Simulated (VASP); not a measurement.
# LuScB2O6 (R-3) in VASP: single point with PBEsol

Aim: the single point of LuScB2O6 with PBEsol.

All numbers are computed with VASP 6.6.1; they aren't measurements. Logs are shortened: lines on timing, memory, paths and dates and some standing lists are left out, and cuts for length are marked.

### Step 1. The cell of the first run

Symmetry: R-3, No. 148, trigonal system. The conventional cell has a = 4.856 Å, b = 4.856 Å, c = 15.821 Å, α = 90.00°, β = 90.00°, γ = 120.00°. Lu (site symmetry -3) has 6 O at 2.24 Å within 3.0 Å. Within 2.8 Å of Sc (site symmetry -3) lie 6 O at 2.14 Å. B (site symmetry 3) has 3 O at 1.39 Å within 1.9 Å. Within 1.9 Å of O (site symmetry 1) lie 1 B at 1.39 Å.

### Step 2. Single point, PBEsol

INCAR

```
SYSTEM = LuScB2O6
  PREC = Accurate
  ENCUT = 600
  EDIFF = 1E-6
  ISMEAR = 0
  SIGMA = 0.01
  LREAL = .False.
  LASPH = .True.
  NELM = 120
  ALGO = Normal
  ISIF = 2
  LWAVE = .False.
  LCHARG = .False.
  GGA = PS
  NBANDS = 50
  GGA_COMPAT = .False.
```

KPOINTS

```
Automatic mesh
0
Gamma
  4 4 4
  0 0 0
```

POSCAR

```
LuScB2O6
1.0
    2.4281360000      1.4018849732      5.2738033333
   -2.4281360000      1.4018849732      5.2738033333
    0.0000000000     -2.8037699465      5.2738033333
Lu Sc B O
1 1 2 6
Direct
    0.5000000000      0.5000000000      0.5000000000
    0.0000000000      0.0000000000      0.0000000000
    0.7467126667      0.7467126667      0.7467126667
    0.2532873333      0.2532873333      0.2532873333
    0.7594580000      0.0277520000      0.4568220000
    0.4568220000      0.7594580000      0.0277520000
    0.9722480000      0.5431780000      0.2405420000
    0.0277520000      0.4568220000      0.7594580000
    0.5431780000      0.2405420000      0.9722480000
    0.2405420000      0.9722480000      0.5431780000
```

Potentials or basis: VASP PAW PBE potentials, release 64 (Lu, Sc_sv, B, O).

Command:

```console
> cat potpaw_PBE.64/Lu/POTCAR potpaw_PBE.64/Sc_sv/POTCAR potpaw_PBE.64/B/POTCAR potpaw_PBE.64/O/POTCAR > POTCAR
> mpirun -np 1 vasp_std > vasp.out
```

OUTCAR:

```text
SYSTEM = LuScB2O6
   PREC = Accurate
   ENCUT = 600
   EDIFF = 1E-6
   ISMEAR = 0
   LREAL = .False.
   LASPH = .True.
   NELM = 120
   ISIF = 2
   GGA = PS

 ion  position               nearest neighbor table
   1  0.500  0.500  0.500-   7 2.24   8 2.24   5 2.24  10 2.24   9 2.24   6 2.24
   2  0.000  0.000  0.000-   7 2.14   8 2.14   6 2.14   9 2.14   5 2.14  10 2.14
   3  0.747  0.747  0.747-   8 1.39   6 1.39   5 1.39
   4  0.253  0.253  0.253-   7 1.39   9 1.39  10 1.39
   5  0.759  0.028  0.457-   3 1.39   2 2.14   1 2.24
   6  0.457  0.759  0.028-   3 1.39   2 2.14   1 2.24
   7  0.972  0.543  0.241-   4 1.39   2 2.14   1 2.24
   8  0.028  0.457  0.759-   3 1.39   2 2.14   1 2.24
   9  0.543  0.241  0.972-   4 1.39   2 2.14   1 2.24
  10  0.241  0.972  0.543-   4 1.39   2 2.14   1 2.24

  LATTYP: Found a trigonal (rhomboedric) cell.
 ALAT       =     5.9727822253
 COS(alpha) =     0.6694610439

  Lattice vectors:

 A1 = (   2.4281360000,   1.4018849732,   5.2738033333)
 A2 = (  -2.4281360000,   1.4018849732,   5.2738033333)
 A3 = (   0.0000000000,  -2.8037699465,   5.2738033333)

Analysis of symmetry for initial positions (statically):
=====================================================================
 Subroutine PRICEL returns:
 Original cell was already a primitive cell.

 Routine SETGRP: Setting up the symmetry group for a
 trigonal (rhombohedral) supercell.

 Subroutine GETGRP returns: Found  6 space group operations
 (whereof  6 operations were pure point group operations)
 out of a pool of 12 trial point group operations.

The static configuration has the point symmetry S_6 .

Analysis of symmetry for dynamics (positions and initial velocities):
=====================================================================
 Subroutine PRICEL returns:
 Original cell was already a primitive cell.

 Routine SETGRP: Setting up the symmetry group for a
 trigonal (rhombohedral) supercell.

 Subroutine GETGRP returns: Found  6 space group operations
 (whereof  6 operations were pure point group operations)
 out of a pool of 12 trial point group operations.

The dynamic configuration has the point symmetry S_6 .

 Subroutine INISYM returns: Found  6 space group operations
 (whereof  6 operations are pure point group operations),
 and found     1 'primitive' translations

----------------------------------------------------------------------------------------

                                     Primitive cell

  volume of cell :     107.7111

  direct lattice vectors                    reciprocal lattice vectors
     2.428136000  1.401884973  5.273803333     0.205919273  0.118887548  0.063205492
    -2.428136000  1.401884973  5.273803333    -0.205919273  0.118887548  0.063205492
     0.000000000 -2.803769947  5.273803333     0.000000000 -0.237775095  0.063205492

  length of vectors
     5.972782225  5.972782225  5.972782225     0.246032376  0.246032376  0.246032376

  position of ions in fractional coordinates (direct lattice)
     0.500000000  0.500000000  0.500000000
     0.000000000  0.000000000  0.000000000
     0.746712667  0.746712667  0.746712667
     0.253287333  0.253287333  0.253287333
     0.759458000  0.027752000  0.456822000
     0.456822000  0.759458000  0.027752000
     0.972248000  0.543178000  0.240542000
     0.027752000  0.456822000  0.759458000
     0.543178000  0.240542000  0.972248000
     0.240542000  0.972248000  0.543178000

  ion indices of the primitive-cell ions
   primitive index   ion index
                 1           1
                 2           2
                 3           3
                 4           4
                 5           5
                 6           6
                 7           7
                 8           8
                 9           9
                10          10

----------------------------------------------------------------------------------------

 KPOINTS: Automatic mesh

Automatic generation of k-mesh.
 Grid dimensions read from file:
 generate k-points for:    4    4    4

 Generating k-lattice:

  Cartesian coordinates                     Fractional coordinates (reciprocal lattice)
     0.051479818  0.029721887  0.015801373     0.250000000  0.000000000  0.000000000
    -0.051479818  0.029721887  0.015801373     0.000000000  0.250000000  0.000000000
     0.000000000 -0.059443774  0.015801373     0.000000000  0.000000000  0.250000000

  Length of vectors
     0.061508094  0.061508094  0.061508094

  Shift w.r.t. Gamma in fractional coordinates (k-lattice)
     0.000000000  0.000000000  0.000000000

 Subroutine IBZKPT returns following result:
 ===========================================

 Found     14 irreducible k-points:

 Following reciprocal coordinates:
            Coordinates               Weight
  0.000000  0.000000  0.000000      1.000000
  0.250000 -0.000000  0.000000      6.000000
  0.500000 -0.000000  0.000000      3.000000
  0.250000  0.250000  0.000000      6.000000
  0.500000  0.250000  0.000000      6.000000
  0.500000 -0.000000 -0.250000      6.000000
 -0.250000  0.250000  0.000000      6.000000
  0.500000  0.500000  0.000000      3.000000
  0.250000  0.250000  0.250000      2.000000
  0.500000  0.250000  0.250000      6.000000
 -0.250000  0.250000  0.250000      6.000000
  0.500000  0.500000  0.250000      6.000000
 -0.250000  0.500000  0.250000      6.000000
  0.500000  0.500000  0.500000      1.000000
   k-points           NKPTS =     14   k-points in BZ     NKDIM =     14   number of bands    NBANDS=     50
   number of dos      NEDOS =    301   number of ions     NIONS =     10
   total plane-waves  NPLWV = 110592
   dimension x,y,z NGX =    48 NGY =   48 NGZ =   48
   dimension x,y,z NGXF=    96 NGYF=   96 NGZF=   96
   ions per type =               1   1   2   6
   NGX,Y,Z   is equivalent  to a cutoff of  13.36, 13.36, 13.36 a.u.
   NGXF,Y,Z  is equivalent  to a cutoff of  26.72, 26.72, 26.72 a.u.
 SYSTEM =  LuScB2O6
   PREC   = accura    normal or accurate (medium, high low for compatibility)
   ISTART =      0    job   : 0-new  1-cont  2-samecut
   ICHARG =      2    charge: 1-file 2-atom 10-const
   ISPIN  =      1    spin polarized calculation?
   LNONCOLLINEAR =      F non collinear calculations
   LSORBIT =      F    spin-orbit coupling
   LASPH  =      T    aspherical Exc in radial PAW
   ENCUT  =  600.0 eV  44.10 Ry    6.64 a.u.  11.93 11.93 11.93*2*pi/ulx,y,z
   NELM   =    120;   NELMIN=  2; NELMDL= -5     # of ELM steps
   EDIFF  = 0.1E-05   stopping-criterion for ELM
   LREAL  =      F    real-space projection
   EDIFFG = 0.1E-04   stopping-criterion for IOM
   NSW    =      0    number of steps for IOM
   IBRION =     -1    ionic relax: 0-MD 1-quasi-New 2-CG
   NFREE  =      0    steps in history (QN), initial steepest desc. (CG)
   ISIF   =      2    stress and relaxation
   ISYM   =      2    0-nonsym 1-usesym 2-fastsym
   POTIM  = 0.5000    time-step for ionic-motion
   TEBEG  =    0.0;   TEEND  =   0.0 temperature during run
   PSTRESS=    0.0 pullay stress
   NELECT =      78.0000    total number of electrons
   NUPDOWN=      -1.0000    fix difference up-down
   EMIN   =  10.00;   EMAX   =-10.00  energy-range for DOS
   EFERMI =   0.00;   METHOD = LEGACY
   ISMEAR =     0;   SIGMA  =   0.01  broadening in eV -4-tet -1-fermi 0-gaus
   EFERMI_NEDOS =   21; number of points for ismear=-14 and -15
   IALGO  =     38    algorithm
   IMIX   =      4    mixing-type and parameters
     AMIX     =   0.40;   BMIX     =  1.00
     AMIX_MAG =   1.60;   BMIX_MAG =  1.00
  volume/ion in A,a.u.               =      10.77        72.69
  Fermi-wavevector in a.u.,A,eV,Ry     =   1.470120  2.778124 29.405637  2.161253
  Thomas-Fermi vector in A             =   2.585415
   LORBIT       =      0    0 simple, 1 ext, 2 COOP (PROOUT), +10 PAW based schemes
   GGA     = PS    functional components
   LHFCALC =     F    Hartree Fock is set to
   AEXX    =    0.0000 exact exchange contribution
   IVDW    =     0    specifies the selected vdW correction
   LEPSILON=     F    determine dielectric tensor
   LRPA    =     F    only Hartree local field effects (RPA)
 non-spin polarized calculation
 Gauss-broadening in eV      SIGMA  =   0.01
  energy-cutoff  :      600.00
  volume of cell :      107.71
 maximum number of plane-waves:      3622
   NGX = 23   NGY = 23   NGZ = 23

 number of electron      78.0000001 magnetization

 Free energy of the ion-electron system (eV)
  ---------------------------------------------------
  ext. energy  EPLUGINS =         0.00000000
  ---------------------------------------------------
  free energy    TOTEN  =       -87.74869625 eV

  energy without entropy =      -87.74869625  energy(sigma->0) =      -87.74869625

 E-fermi :   1.6691     XC(G=0): -11.1199

 val. band max:        1.5987873161   @ k =   0.5000   0.5000   0.0000
 cond. band min:       5.9071874894   @ k =   0.5000   0.5000   0.0000
 fundamental gap:      4.3084001732
 Fermi energy:         1.6691385231

 k-point     1 :       0.0000    0.0000    0.0000
  band No.  band energies     occupation
      1     -51.7832      2.00000
      2     -45.9637      2.00000
      3     -24.7546      2.00000
      4     -24.7546      2.00000
      5     -24.6981      2.00000
      6     -22.6769      2.00000
[... 42 lines left out ...]
     49       9.1795      0.00000
     50      10.1363      0.00000

 k-point     2 :       0.2500   -0.0000    0.0000
  band No.  band energies     occupation
      1     -51.7831      2.00000
      2     -45.9636      2.00000
      3     -24.7618      2.00000
      4     -24.7559      2.00000
      5     -24.6932      2.00000
      6     -22.7007      2.00000
[... 628 lines left out ...]
 k-point    14 :       0.5000    0.5000    0.5000
  band No.  band energies     occupation
      1     -51.7832      2.00000
      2     -45.9637      2.00000
      3     -24.7538      2.00000
      4     -24.7538      2.00000
      5     -24.6956      2.00000
      6     -22.6806      2.00000
[... 42 lines left out ...]
     49       9.4497      0.00000
     50       9.9561      0.00000

------------------------ aborting loop because EDIFF is reached ----------------------------------------

  FORCE on cell =-STRESS in cart. coord.  units (eV):
  Direction    XX          YY          ZZ          XY          YZ          ZX
  --------------------------------------------------------------------------------------
  -------------------------------------------------------------------------------------
  Total       -1.8687469     -1.8687469     -1.9082794      0.0000006      0.0000000     -0.0000000
  in kB      -27.7971644    -27.7971644    -28.3852004      0.0000091      0.0000000     -0.0000000
  external PRESSURE =     -27.9931764 kB  Pullay stress =       0.0000000 kB

 VOLUME and BASIS-vectors are now :
 -----------------------------------------------------------------------------
  energy-cutoff  :      600.00
  volume of cell :      107.71
      direct lattice vectors                 reciprocal lattice vectors
     2.428136000  1.401884973  5.273803333     0.205919273  0.118887548  0.063205492
    -2.428136000  1.401884973  5.273803333    -0.205919273  0.118887548  0.063205492
     0.000000000 -2.803769947  5.273803333     0.000000000 -0.237775095  0.063205492

 POSITION                                       TOTAL-FORCE (eV/Angst)
 -----------------------------------------------------------------------------------
      0.00000     -0.00000      7.91070         0.000000      0.000000      0.000000
      0.00000      0.00000      0.00000         0.000000      0.000000      0.000000
      0.00000     -0.00000     11.81405         0.000000     -0.000000      0.068136
      0.00000     -0.00000      4.00736         0.000000      0.000000     -0.068136
      1.77668     -0.17725      6.56078         0.110356      0.033971     -0.162260
     -0.73484      1.62727      6.56078        -0.084598      0.078585     -0.162260
      1.04184      1.45003      9.26063         0.025758      0.112556      0.162260
     -1.04184     -1.45003      6.56078        -0.025758     -0.112556     -0.162260
      0.73484     -1.62727      9.26063         0.084598     -0.078585      0.162260
     -1.77668      0.17725      9.26063        -0.110356     -0.033971      0.162260
 -----------------------------------------------------------------------------------
    total drift:                                0.000000     -0.000000     -0.000000

  FREE ENERGIE OF THE ION-ELECTRON SYSTEM (eV)
  ---------------------------------------------------
  free  energy   TOTEN  =       -87.7486962539 eV

  energy  without entropy=      -87.7486962539  energy(sigma->0) =      -87.74869625
```

It took 2.3 min on 1 thread of AMD EPYC 7R13 (Zen 3), shared host; peak memory 0.36 GiB.

What came out:

```yaml
Free_energy: -87.7487 eV
Pressure: -2.8 GPa
Largest_force: 0.199 eV/Å
Band_gap_on_the_k_mesh: 4.31 eV
```

Forces in eV/Å, atoms in the order of the input:
```
Lu   0.000  0.000  0.000
Sc   0.000  0.000  0.000
B    0.000  0.000  0.068
B    0.000  0.000 -0.068
O    0.110  0.034 -0.162
O   -0.085  0.079 -0.162
O    0.026  0.113  0.162
O   -0.026 -0.113 -0.162
O    0.085 -0.079  0.162
O   -0.110 -0.034  0.162
```

Caveat: the PAW data sets were made with another functional, which shifts forces and pressure a little; spin-orbit coupling is left out, which moves the levels of the heavy elements. A k mesh can miss the band edges.
